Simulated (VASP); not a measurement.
# CuS (Fm-3m) in VASP: single point with PBEsol

Aim: the single point of CuS with PBEsol.

Everything below comes from runs of VASP 6.6.1. Logs are shortened: lines on timing, memory, paths and dates and some standing lists are left out, and cuts for length are marked.

### Step 1. The cell of the first run

Symmetry: Fm-3m, No. 225, cubic system. Conventional cell: a = 4.880 Å, b = 4.880 Å, c = 4.880 Å, α = 90.00°, β = 90.00°, γ = 90.00°. Within 3.2 Å of Cu (site symmetry m-3m) lie 6 S at 2.44 Å. S (site symmetry m-3m) has 6 Cu at 2.44 Å within 3.2 Å.

### Step 2. Single point, PBEsol, collinear spin

The input, INCAR:

```
SYSTEM = CuS
  PREC = Accurate
  ENCUT = 600
  EDIFF = 1E-6
  ISMEAR = 0
  SIGMA = 0.1
  LREAL = .FALSE.
  LASPH = .TRUE.
  NELM = 200
  ALGO = Normal
  ISIF = 2
  LWAVE = .FALSE.
  LCHARG = .FALSE.
  ISPIN = 2
  MAGMOM = 1 0
  LORBIT = 11
  LMAXMIX = 4
  GGA = PS
  NBANDS = 20
  GGA_COMPAT = .FALSE.
```

The input, KPOINTS:

```
regular mesh
0
G
  6 6 6
  0 0 0
```

The input, POSCAR:

```
CuS
1.0
    0.0000000000      2.4399030000      2.4399030000
    2.4399030000      0.0000000000      2.4399030000
    2.4399030000      2.4399030000      0.0000000000
Cu S
1 1
Direct
    0.0000000000      0.0000000000      0.0000000000
    0.5000000000      0.5000000000      0.5000000000
```

Potentials or basis: VASP PAW PBE potentials, release 64 (Cu, S).

On the command line:

```bash
> cat potpaw_PBE.64/Cu/POTCAR potpaw_PBE.64/S/POTCAR > POTCAR
> mpirun -np 1 vasp_std > vasp.out
```

OUTCAR:

```text
SYSTEM = CuS
   PREC = Accurate
   ENCUT = 600
   EDIFF = 1E-6
   ISMEAR = 0
   LREAL = .FALSE.
   LASPH = .TRUE.
   NELM = 200
   ISIF = 2
   ISPIN = 2
   LORBIT = 11
   GGA = PS

 ion  position               nearest neighbor table
   1  0.000  0.000  0.000-   2 2.44   2 2.44   2 2.44   2 2.44   2 2.44   2 2.44
   2  0.500  0.500  0.500-   1 2.44   1 2.44   1 2.44   1 2.44   1 2.44   1 2.44

  LATTYP: Found a face centered cubic cell.
 ALAT       =     4.8798060000

  Lattice vectors:

 A1 = (   0.0000000000,   2.4399030000,   2.4399030000)
 A2 = (   2.4399030000,   0.0000000000,   2.4399030000)
 A3 = (   2.4399030000,   2.4399030000,   0.0000000000)

Analysis of symmetry for initial positions (statically):
=====================================================================
 Subroutine PRICEL returns:
 Original cell was already a primitive cell.

 Routine SETGRP: Setting up the symmetry group for a
 face centered cubic supercell.

 Subroutine GETGRP returns: Found 48 space group operations
 (whereof 48 operations were pure point group operations)
 out of a pool of 48 trial point group operations.

The static configuration has the point symmetry O_h .

Analysis of symmetry for dynamics (positions and initial velocities):
=====================================================================
 Subroutine PRICEL returns:
 Original cell was already a primitive cell.

 Routine SETGRP: Setting up the symmetry group for a
 face centered cubic supercell.

 Subroutine GETGRP returns: Found 48 space group operations
 (whereof 48 operations were pure point group operations)
 out of a pool of 48 trial point group operations.

The dynamic configuration has the point symmetry O_h .

Analysis of structural, dynamic, and magnetic symmetry:
=====================================================================
 Subroutine PRICEL returns:
 Original cell was already a primitive cell.

 Routine SETGRP: Setting up the symmetry group for a
 face centered cubic supercell.

 Subroutine GETGRP returns: Found 48 space group operations
 (whereof 48 operations were pure point group operations)
 out of a pool of 48 trial point group operations.

The overall configuration has the point symmetry O_h .

 Subroutine INISYM returns: Found 48 space group operations
 (whereof 48 operations are pure point group operations),
 and found     1 'primitive' translations

----------------------------------------------------------------------------------------

                                     Primitive cell

  volume of cell :      29.0501

  direct lattice vectors                    reciprocal lattice vectors
     0.000000000  2.439903000  2.439903000    -0.204926179  0.204926179  0.204926179
     2.439903000  0.000000000  2.439903000     0.204926179 -0.204926179  0.204926179
     2.439903000  2.439903000  0.000000000     0.204926179  0.204926179 -0.204926179

  length of vectors
     3.450543913  3.450543913  3.450543913     0.354942555  0.354942555  0.354942555

  position of ions in fractional coordinates (direct lattice)
     0.000000000  0.000000000  0.000000000
     0.500000000  0.500000000  0.500000000

  ion indices of the primitive-cell ions
   primitive index   ion index
                 1           1
                 2           2

----------------------------------------------------------------------------------------

 KPOINTS: regular mesh

Automatic generation of k-mesh.
 Grid dimensions read from file:
 generate k-points for:    6    6    6

 Generating k-lattice:

  Cartesian coordinates                     Fractional coordinates (reciprocal lattice)
    -0.034154363  0.034154363  0.034154363     0.166666667  0.000000000  0.000000000
     0.034154363 -0.034154363  0.034154363     0.000000000  0.166666667  0.000000000
     0.034154363  0.034154363 -0.034154363     0.000000000  0.000000000  0.166666667

  Length of vectors
     0.059157092  0.059157092  0.059157092

  Shift w.r.t. Gamma in fractional coordinates (k-lattice)
     0.000000000  0.000000000  0.000000000

 Subroutine IBZKPT returns following result:
 ===========================================

 Found     16 irreducible k-points:

 Following reciprocal coordinates:
            Coordinates               Weight
  0.000000  0.000000  0.000000      1.000000
  0.166667  0.000000  0.000000      8.000000
  0.333333  0.000000  0.000000      8.000000
  0.500000  0.000000  0.000000      4.000000
  0.166667  0.166667  0.000000      6.000000
  0.333333  0.166667  0.000000     24.000000
[... 8 lines left out ...]
 -0.333333  0.333333  0.166667     24.000000
 -0.333333  0.500000  0.166667     12.000000
   k-points           NKPTS =     16   k-points in BZ     NKDIM =     16   number of bands    NBANDS=     20
   number of dos      NEDOS =    301   number of ions     NIONS =      2
   total plane-waves  NPLWV =  21952
   dimension x,y,z NGX =    28 NGY =   28 NGZ =   28
   dimension x,y,z NGXF=    56 NGYF=   56 NGZF=   56
   ions per type =               1   1
   NGX,Y,Z   is equivalent  to a cutoff of  13.49, 13.49, 13.49 a.u.
   NGXF,Y,Z  is equivalent  to a cutoff of  26.98, 26.98, 26.98 a.u.
 SYSTEM =  CuS
   PREC   = accura    normal or accurate (medium, high low for compatibility)
   ISTART =      0    job   : 0-new  1-cont  2-samecut
   ICHARG =      2    charge: 1-file 2-atom 10-const
   ISPIN  =      2    spin polarized calculation?
   LNONCOLLINEAR =      F non collinear calculations
   LSORBIT =      F    spin-orbit coupling
   LASPH  =      T    aspherical Exc in radial PAW
   ENCUT  =  600.0 eV  44.10 Ry    6.64 a.u.   6.89  6.89  6.89*2*pi/ulx,y,z
   NELM   =    200;   NELMIN=  2; NELMDL= -5     # of ELM steps
   EDIFF  = 0.1E-05   stopping-criterion for ELM
   LREAL  =      F    real-space projection
   EDIFFG = 0.1E-04   stopping-criterion for IOM
   NSW    =      0    number of steps for IOM
   IBRION =     -1    ionic relax: 0-MD 1-quasi-New 2-CG
   NFREE  =      0    steps in history (QN), initial steepest desc. (CG)
   ISIF   =      2    stress and relaxation
   ISYM   =      2    0-nonsym 1-usesym 2-fastsym
   POTIM  = 0.5000    time-step for ionic-motion
   TEBEG  =    0.0;   TEEND  =   0.0 temperature during run
   PSTRESS=    0.0 pullay stress
   NELECT =      17.0000    total number of electrons
   NUPDOWN=      -1.0000    fix difference up-down
   EMIN   =  10.00;   EMAX   =-10.00  energy-range for DOS
   EFERMI =   0.00;   METHOD = LEGACY
   ISMEAR =     0;   SIGMA  =   0.10  broadening in eV -4-tet -1-fermi 0-gaus
   EFERMI_NEDOS =   21; number of points for ismear=-14 and -15
   IALGO  =     38    algorithm
   IMIX   =      4    mixing-type and parameters
     AMIX     =   0.40;   BMIX     =  1.00
     AMIX_MAG =   1.60;   BMIX_MAG =  1.00
  volume/ion in A,a.u.               =      14.53        98.02
  Fermi-wavevector in a.u.,A,eV,Ry     =   1.369331  2.587661 25.511857  1.875069
  Thomas-Fermi vector in A             =   2.495216
   LORBIT       =     11    0 simple, 1 ext, 2 COOP (PROOUT), +10 PAW based schemes
   GGA     = PS    functional components
   LHFCALC =     F    Hartree Fock is set to
   AEXX    =    0.0000 exact exchange contribution
   IVDW    =     0    specifies the selected vdW correction
   LEPSILON=     F    determine dielectric tensor
   LRPA    =     F    only Hartree local field effects (RPA)
 spin polarized calculation
 Gauss-broadening in eV      SIGMA  =   0.10
  energy-cutoff  :      600.00
  volume of cell :       29.05
 maximum number of plane-waves:       982
   NGX = 13   NGY = 13   NGZ = 13

 number of electron      16.9999986 magnetization       0.0020247

 number of electron      16.9999986 magnetization      -0.0001030

 Free energy of the ion-electron system (eV)
  ---------------------------------------------------
  ext. energy  EPLUGINS =         0.00000000
  ---------------------------------------------------
  free energy    TOTEN  =        -8.94109159 eV

  energy without entropy =       -8.93288588  energy(sigma->0) =       -8.93698874

 E-fermi :   6.6078     XC(G=0): -11.5909

 val. band max:        6.5128187727   @ k =   0.1667   0.0000   0.0000
 cond. band min:       6.6827593326   @ k =   0.3333   0.1667   0.0000
 fundamental gap:      0.1699405599
 Fermi energy:         6.6078295892

 spin component 1

 k-point     1 :       0.0000    0.0000    0.0000
  band No.  band energies     occupation
      1      -8.0407      1.00000
      2       3.7918      1.00000
      3       3.7918      1.00000
      4       3.8407      1.00000
      5       3.8407      1.00000
      6       3.8407      1.00000
[... 12 lines left out ...]
     19      20.5965      0.00000
     20      28.9536      0.00000

 k-point     2 :       0.1667    0.0000    0.0000
  band No.  band energies     occupation
      1      -7.6809      1.00000
      2       3.1524      1.00000
      3       3.3224      1.00000
      4       3.3224      1.00000
      5       3.9375      1.00000
      6       3.9375      1.00000
[... 12 lines left out ...]
     19      24.4393      0.00000
     20      30.6164      0.00000
[... 280 lines left out ...]
      2       0.7192      1.00000
      3       1.9050      1.00000
      4       2.4626      1.00000
      5       4.2720      1.00000
      6       4.2787      1.00000
[... 12 lines left out ...]
     19      29.1058      0.00000
     20      30.7083      0.00000

 k-point    16 :      -0.3333    0.5000    0.1667
  band No.  band energies     occupation
      1      -5.7140      1.00000
      2       1.2060      1.00000
      3       2.2641      1.00000
      4       2.2799      1.00000
      5       4.3919      1.00000
      6       4.4072      1.00000
[... 12 lines left out ...]
     19      29.8370      0.00000
     20      30.7524      0.00000
 Fermi energy:         6.6078295892

 spin component 2

 k-point     1 :       0.0000    0.0000    0.0000
  band No.  band energies     occupation
      1      -8.0408      1.00000
      2       3.7917      1.00000
      3       3.7917      1.00000
      4       3.8405      1.00000
      5       3.8405      1.00000
      6       3.8405      1.00000
[... 12 lines left out ...]
     19      20.5965      0.00000
     20      28.9535      0.00000

 k-point     2 :       0.1667    0.0000    0.0000
  band No.  band energies     occupation
      1      -7.6809      1.00000
      2       3.1523      1.00000
      3       3.3223      1.00000
      4       3.3223      1.00000
      5       3.9373      1.00000
      6       3.9373      1.00000
[... 12 lines left out ...]
     19      24.4393      0.00000
     20      30.6163      0.00000
[... 281 lines left out ...]
      3       1.9049      1.00000
      4       2.4626      1.00000
      5       4.2718      1.00000
      6       4.2785      1.00000
[... 12 lines left out ...]
     19      29.1058      0.00000
     20      30.7082      0.00000

 k-point    16 :      -0.3333    0.5000    0.1667
  band No.  band energies     occupation
      1      -5.7141      1.00000
      2       1.2060      1.00000
      3       2.2640      1.00000
      4       2.2799      1.00000
      5       4.3917      1.00000
      6       4.4070      1.00000
[... 12 lines left out ...]
     19      29.8369      0.00000
     20      30.7523      0.00000

------------------------ aborting loop because EDIFF is reached ----------------------------------------

  FORCE on cell =-STRESS in cart. coord.  units (eV):
  Direction    XX          YY          ZZ          XY          YZ          ZX
  --------------------------------------------------------------------------------------
  -------------------------------------------------------------------------------------
  Total       -0.8729063     -0.8729063     -0.8729063      0.0000000     -0.0000000      0.0000000
  in kB      -48.1427072    -48.1427072    -48.1427072      0.0000000     -0.0000000      0.0000000
  external PRESSURE =     -48.1427072 kB  Pullay stress =       0.0000000 kB

 VOLUME and BASIS-vectors are now :
 -----------------------------------------------------------------------------
  energy-cutoff  :      600.00
  volume of cell :       29.05
      direct lattice vectors                 reciprocal lattice vectors
     0.000000000  2.439903000  2.439903000    -0.204926179  0.204926179  0.204926179
     2.439903000  0.000000000  2.439903000     0.204926179 -0.204926179  0.204926179
     2.439903000  2.439903000  0.000000000     0.204926179  0.204926179 -0.204926179

 POSITION                                       TOTAL-FORCE (eV/Angst)
 -----------------------------------------------------------------------------------
      0.00000      0.00000      0.00000        -0.000000      0.000000     -0.000000
      2.43990      2.43990      2.43990         0.000000      0.000000      0.000000
 -----------------------------------------------------------------------------------
    total drift:                               -0.000000      0.000000      0.000000

  FREE ENERGIE OF THE ION-ELECTRON SYSTEM (eV)
  ---------------------------------------------------
  free  energy   TOTEN  =        -8.9410915941 eV

  energy  without entropy=       -8.9328858789  energy(sigma->0) =       -8.93698874

 total charge

# of ion       s       p       d       tot
------------------------------------------
    1        0.372   0.342   9.166   9.880
    2        1.345   2.281   0.000   3.626
--------------------------------------------------
tot          1.717   2.623   9.166  13.506

 magnetization (x)

# of ion       s       p       d       tot
------------------------------------------
    1        0.000   0.000  -0.000  -0.000
    2       -0.000  -0.000   0.000  -0.000
--------------------------------------------------
tot         -0.000  -0.000  -0.000  -0.000
```

It took 28 s on 1 thread of Intel Xeon 8481C, shared host; peak memory 0.18 GiB.

Results:

| Item | Value |
| --- | --- |
| Free energy | -8.9411 eV |
| Pressure | -4.8 GPa |
| Net moment | 0.00 μB per cell |
| Valence electrons inside the program's atomic spheres | Cu 9.88; S 3.63 |

Caveat: the k points lie up to 0.37 Å⁻¹ apart; the PAW data sets were made with another functional, which shifts forces and pressure a little. With open d or f shells a metallic result of PBEsol can be an artefact of self-interaction; +U or a hybrid may open a gap.
